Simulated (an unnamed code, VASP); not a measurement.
# SiC (Moissanite) in two plane-wave programs, part 2 of 2

Aim: how closely do two programs agree when they are given the same cell, functional and k mesh? The cell is taken from a series of runs on this material, whose earlier steps may have relaxed, scaled, displaced or heated it; both programs get it as it stands.

VASP 6.6.1 and the unnamed code.

So far: Set-up; VASP: G0W0 gap, PBE.

## (3) the unnamed code: G0W0 gap, PBE

Level of this step: the unnamed code beside VASP: G0W0 on Kohn-Sham DFT, plane waves, PBE (unnamed code).

Unnamed-code runs on norm-conserving files, of PseudoDojo where its log says so.

The same cell, functional and mesh now go to the unnamed code.

Contents of input.yaml:

```yaml
crystal:
  lattice:
    - [3.081, 0.0, 0.0]
    - [-1.5405, 2.6682242691, 0.0]
    - [0.0, 0.0, 15.1248]
  atoms:
    - { symbol: Si, position: [0.0, 0.0, 0.0] }
    - { symbol: Si, position: [0.0, 0.0, 0.5] }
    - { symbol: Si, position: [0.3333333333, 0.6666666667, 0.1664] }
    - { symbol: Si, position: [0.6666666667, 0.3333333333, 0.6664] }
    - { symbol: Si, position: [0.6666666667, 0.3333333333, 0.3329] }
    - { symbol: Si, position: [0.3333333333, 0.6666666667, 0.8329] }
    - { symbol: C, position: [0.3333333333, 0.6666666667, 0.0412] }
    - { symbol: C, position: [0.6666666667, 0.3333333333, 0.5412] }
    - { symbol: C, position: [0.6666666667, 0.3333333333, 0.208] }
    - { symbol: C, position: [0.3333333333, 0.6666666667, 0.708] }
    - { symbol: C, position: [0.0, 0.0, 0.3746] }
    - { symbol: C, position: [0.0, 0.0, 0.8746] }
kpoints:
  mp_grid: { grid: [6, 6, 1] }
hamiltonian:
  xc: pbe
  pseudopotentials: { kind: nc, accuracy: standard }
scf:
  occupations: { method: fixed }
gw:
  n_empty_bands: 233
  ecut_chi: 141.5
  qp_bands: [v2, c2]
  qp_kpoints: [[0.0, 0.0, 0.0], [0.5, 0.0, 0.0]]
  screening: { model: contour_deformation }
  pair_densities: pseudo
basis:
  ecutwfc: 1006.82
```

Started as:

```
$ dft run input.yaml --threads 8 --pin off --max-ram 14745MiB --backend cpu --events-out ev --progress --plain --runs-dir out
```

Numbers of over 12 decimals in the logs are rounded to 6 here.

Output:

```text
Warning: basis.ecutwfc = 1006.82 eV is below the records' recommended 1115.666836 eV, and the density's cutoff is lower with it unless basis.ecutrho_ratio is high enough to keep the records' density cutoff: compare with a run at a higher cutoff
Engine: dft, aarch64-unknown-linux-gnu
Pseudopotentials: kind: nc
Pseudopotential: Si, nc, valence charge 4, recommended cutoff 489.804952 eV (normal), Si.nc.paw (PseudoDojo's, or run here from an input of PseudoDojo's; its table is named by hamiltonian.pseudopotentials.accuracy)
Pseudopotential: C, nc, valence charge 4, recommended cutoff 1115.666836 eV (normal), C.nc.paw (PseudoDojo's, or run here from an input of PseudoDojo's; its table is named by hamiltonian.pseudopotentials.accuracy)
Functional definition: PBE
  parameter kappa = 0.804
  parameter beta = 0.066725
  exchange = pbe_x(kappa = kappa, mu = beta*pi^2/3)
  correlation = pbe_c(beta = beta)
Crystal: 12 atoms, lattice volume = 124.338 Å³
Basis set: ecut = 1006.82 eV, 8941 PW (Γ)
Bands: 36, of which v1, the nominal top of the filled ones, is band 24 counted from 1 (23 counted from 0)
Symmetry: 12 space group operations
Space group: P63mc (ITA 186), of the structure as read, at distance tolerance 5.0e-5 Å
k-points: 7 of 36
Non-local potential: Si, projectors of the file, l = 0: 2, l = 1: 2, l = 2: 2
Non-local potential: C, projectors of the file, l = 0: 2, l = 1: 2
Initial density: superposition of atomic densities (chi_scale 0.1, normalization cell, long waves kept (reshape's long-wave potential 0.00 eV rms))
Initial wavefunctions: pseudopotential atomic-orbital guess
Functional: x = pbe(κ = 0.804, μ = 0.219515), c = pbe(β = 0.066725)
SCF iter   1: F=—  HF=-1685.862936 eV  |F-HF|=—  |Δ(HF+E_count)|=         —  Δρ=1.41e-1  dr2=2.96e1  ethr=3.10e-3  ⟨swp⟩=5.1  Hψ=1023  notcnv=0  defer=64
preconditioner: auto → none  [insulator: Δε(μ)=3.808 eV  Ē_g=12.812 eV  n_scr=10 (ndim 8)  ℏωp=23.1 eV  f_vac=0.000  ε∞_Penn≈4.2]
SCF iter   2: F=—  HF=-1677.115463 eV  |F-HF|=—  |Δ(HF+E_count)|=    8.75e0  Δρ=4.80e-2  dr2=1.76e0  ethr=3.10e-3  ⟨swp⟩=5.0  Hψ=762  notcnv=0  defer=64
SCF iter   3: F=—  HF=-1676.715970 eV  |F-HF|=—  |Δ(HF+E_count)|=   3.99e-1  Δρ=1.92e-2  dr2=2.38e-1  ethr=3.10e-3  ⟨swp⟩=3.0  Hψ=447  notcnv=0  defer=68
SCF iter   4: F=—  HF=-1676.726332 eV  |F-HF|=—  |Δ(HF+E_count)|=   1.04e-2  Δρ=3.68e-3  dr2=7.89e-2  ethr=4.95e-4  ⟨swp⟩=2.9  Hψ=323  notcnv=0  defer=70
SCF iter   5: F=—  HF=-1676.708852 eV  |F-HF|=—  |Δ(HF+E_count)|=   1.75e-2  Δρ=9.11e-4  dr2=9.40e-4  ethr=1.64e-4  ⟨swp⟩=3.4  Hψ=349  notcnv=0  defer=70
SCF iter   6: F=—  HF=-1676.708761 eV  |F-HF|=—  |Δ(HF+E_count)|=   9.06e-5  Δρ=3.28e-4  dr2=8.58e-5  ethr=1.96e-6  ⟨swp⟩=2.1  Hψ=448  notcnv=0  defer=70
SCF iter   7: F=—  HF=-1676.708766 eV  |F-HF|=—  |Δ(HF+E_count)|=   4.31e-6  Δρ=9.35e-5  dr2=9.49e-6  ethr=1.79e-7  ⟨swp⟩=2.3  Hψ=355  notcnv=0  defer=70
SCF iter   8: F=—  HF=-1676.708766 eV  |F-HF|=—  |Δ(HF+E_count)|=   5.53e-8  Δρ=2.05e-5  dr2=9.43e-7  ethr=1.98e-8  ⟨swp⟩=2.0  Hψ=360  notcnv=0  defer=70
SCF iter   9: F=—  HF=-1676.708766 eV  |F-HF|=—  |Δ(HF+E_count)|=   1.10e-8  Δρ=1.13e-5  dr2=1.03e-7  ethr=2.08e-10  ⟨swp⟩=15.4  Hψ=1530  notcnv=0
SCF iter  10: F=-1676.708766 eV  HF=-1676.708766 eV  |F-HF|=6.33e-9  |Δ(HF+E_count)|=   4.61e-8  Δρ=3.18e-6  dr2=5.86e-9  ethr=2.08e-10  ⟨swp⟩=2.7  Hψ=491  notcnv=0
SCF 1 converged in 10 iterations: F = -1676.708766 eV  dr2 = 5.86e-9
NSCF: frozen V_eff on 7 k-points
G₀W₀ screening: q 1/7
[... further progress lines ...]
NSCF: frozen V_eff on 1 k-points
NSCF: frozen V_eff on 1 k-points
[...]
SCF converged after 10 iterations
Free energy (F): -1676.708766 eV
Harris-Foulkes:  -1676.708766 eV  (|F-HF|=6.33e-9)
Internal energy: -1676.708766 eV  (E = F + TS)
E sigma→0 (E₀):  -1676.708766 eV
Fermi energy:    9.529183 eV
--- Per-component energies (eV) ---
  E_band       = 172.124505
  E_kinetic    = 961.385247
  E_local      = -548.211094  (includes V_loc(G=0)·N_el)
  E_nonlocal   = 42.450386
  E_hartree    = 191.565786
  E_xc         = -616.882205
  E_vxc        = -666.630838  (∫ρ·V_xc dr)
  E_ewald      = -1707.016885
  E_smearing   = -0.000000  (= −TS)
  E_closure    = -0.000000  (closes the sum)
  Σ components = -1676.708766   (vs F -1676.708766, Δ=0.00e0)
--- Band table (eV; the first three rows and the last of 7) ---
  k-point 0: bands = [... 20 lower, 9.2403, 9.4936, 9.5292, 9.5292, 14.6933, 14.8644, 15.2673, 15.7784, ... 8 higher]
  k-point 1: bands = [... 20 lower, 8.7399, 8.8256, 9.1895, 9.2902, 14.2492, 14.6277, 14.7233, 15.4051, ... 8 higher]
  k-point 2: bands = [... 20 lower, 8.0057, 8.0828, 8.4493, 8.7007, 12.3417, 12.4320, 13.2818, 13.8606, ... 8 higher]
  k-point 6: bands = [... 20 lower, 6.3873, 7.3200, 7.4518, 7.4518, 13.0218, 13.0218, 13.2752, 14.5732, ... 8 higher]
--- G₀W₀: contour deformation, 6 samples at zero and on the imaginary axis and 1 off it, 36 q-points, 233 empty bands' worth ---
  eigenvalues of the whole cell's RPA ε∞ on this k-mesh (on a slab, of 1 + 4πα/V) = 6.9308, 6.9824, 6.9824; static W/v taken at q = 0 is 0.143616
    ik  band        ε_KS         Σx   Σc(E_QP)       V_xc       Z   E_QP_lin       E_QP  E_QP is
     0    23      9.5292   -17.6095     2.2820   -14.9540  0.7890     9.1547     9.1556  root
     0    24      9.5292   -17.6095     2.2820   -14.9540  0.7890     9.1547     9.1556  root
     0    25     14.6933    -6.9335    -4.6873   -12.1474  0.8001    15.2221    15.2198  root
     0    26     14.8644    -6.8450    -4.7329   -12.0966  0.7993    15.3856    15.3831  root
     3    23      7.8667   -16.9887     2.5315   -13.9057  0.7828     7.3125     7.3152  root
     3    24      8.4229   -17.6182     2.6018   -14.4989  0.7838     7.9031     7.9054  root
     3    25     11.5457    -6.7528    -3.8466   -10.9286  0.8136    11.8755    11.8749  root
     3    26     11.7362    -6.4933    -3.9542   -10.7772  0.8145    12.0666    12.0660  root
```

The job ended after 45 s (8 threads of Arm Neoverse V2, shared host; peak memory 4.3 GiB).

In the SCF lines HF is the Harris–Foulkes energy and dr2 the Hartree energy of the density residual, in eV; the loop may stop once dr2 is under the threshold and the program's other checks hold. Hψ counts applications of the Hamiltonian.

## (4) Side by side

Known differences besides the potentials themselves: fixed occupations in the unnamed code, narrow Gaussian smearing in VASP; the cutoff is 1006.82 eV in the unnamed code and 440 eV in VASP; VASP leaves aspherical gradient terms in its spheres out (LASPH is not set), the unnamed code keeps them; the unnamed code integrates over frequency by contour deformation, VASP on a grid of NOMEGA points; the unnamed code's G0W0 levels solve the quasiparticle equation, VASP's are linearised; the unnamed code's log warns that its cutoff lies below the recommended one. Total energies have different zeros and are not compared.

Both answers:

```
                   quantity  unnamed  VASP  difference
  G0W0 gap on the mesh (eV)    2.72  2.75       -0.03
Kohn-Sham gap under it (eV)    2.02  2.01       +0.01
```

## (5) What came out

| Item | Value |
| --- | --- |
| difference in G0W0 gap on the mesh (G0W0 gap, PBE) | -0.034 eV |

What this shows: The difference in G0W0 gap on the mesh is -0.034 eV (G0W0 gap, PBE). Such differences can come from data sets, numerical settings and the points named under the comparisons, not from the functional's error against experiment.

[Lines on the potential files, build, host, timing and source positions are cut from VASP's logs without a mark.]

[Logs are printed without paths, hosts, clocks, repeated set-up lines and the standing remarks that a program may print on its own settings, such as how far it seeks lower states.]

[Hosts, paths, dates, database ids (printed as entryN), source tags and the programs' standing remarks are cut or masked in the printed files.]

[VASP runs that did not converge can be left out without a line of their own.]
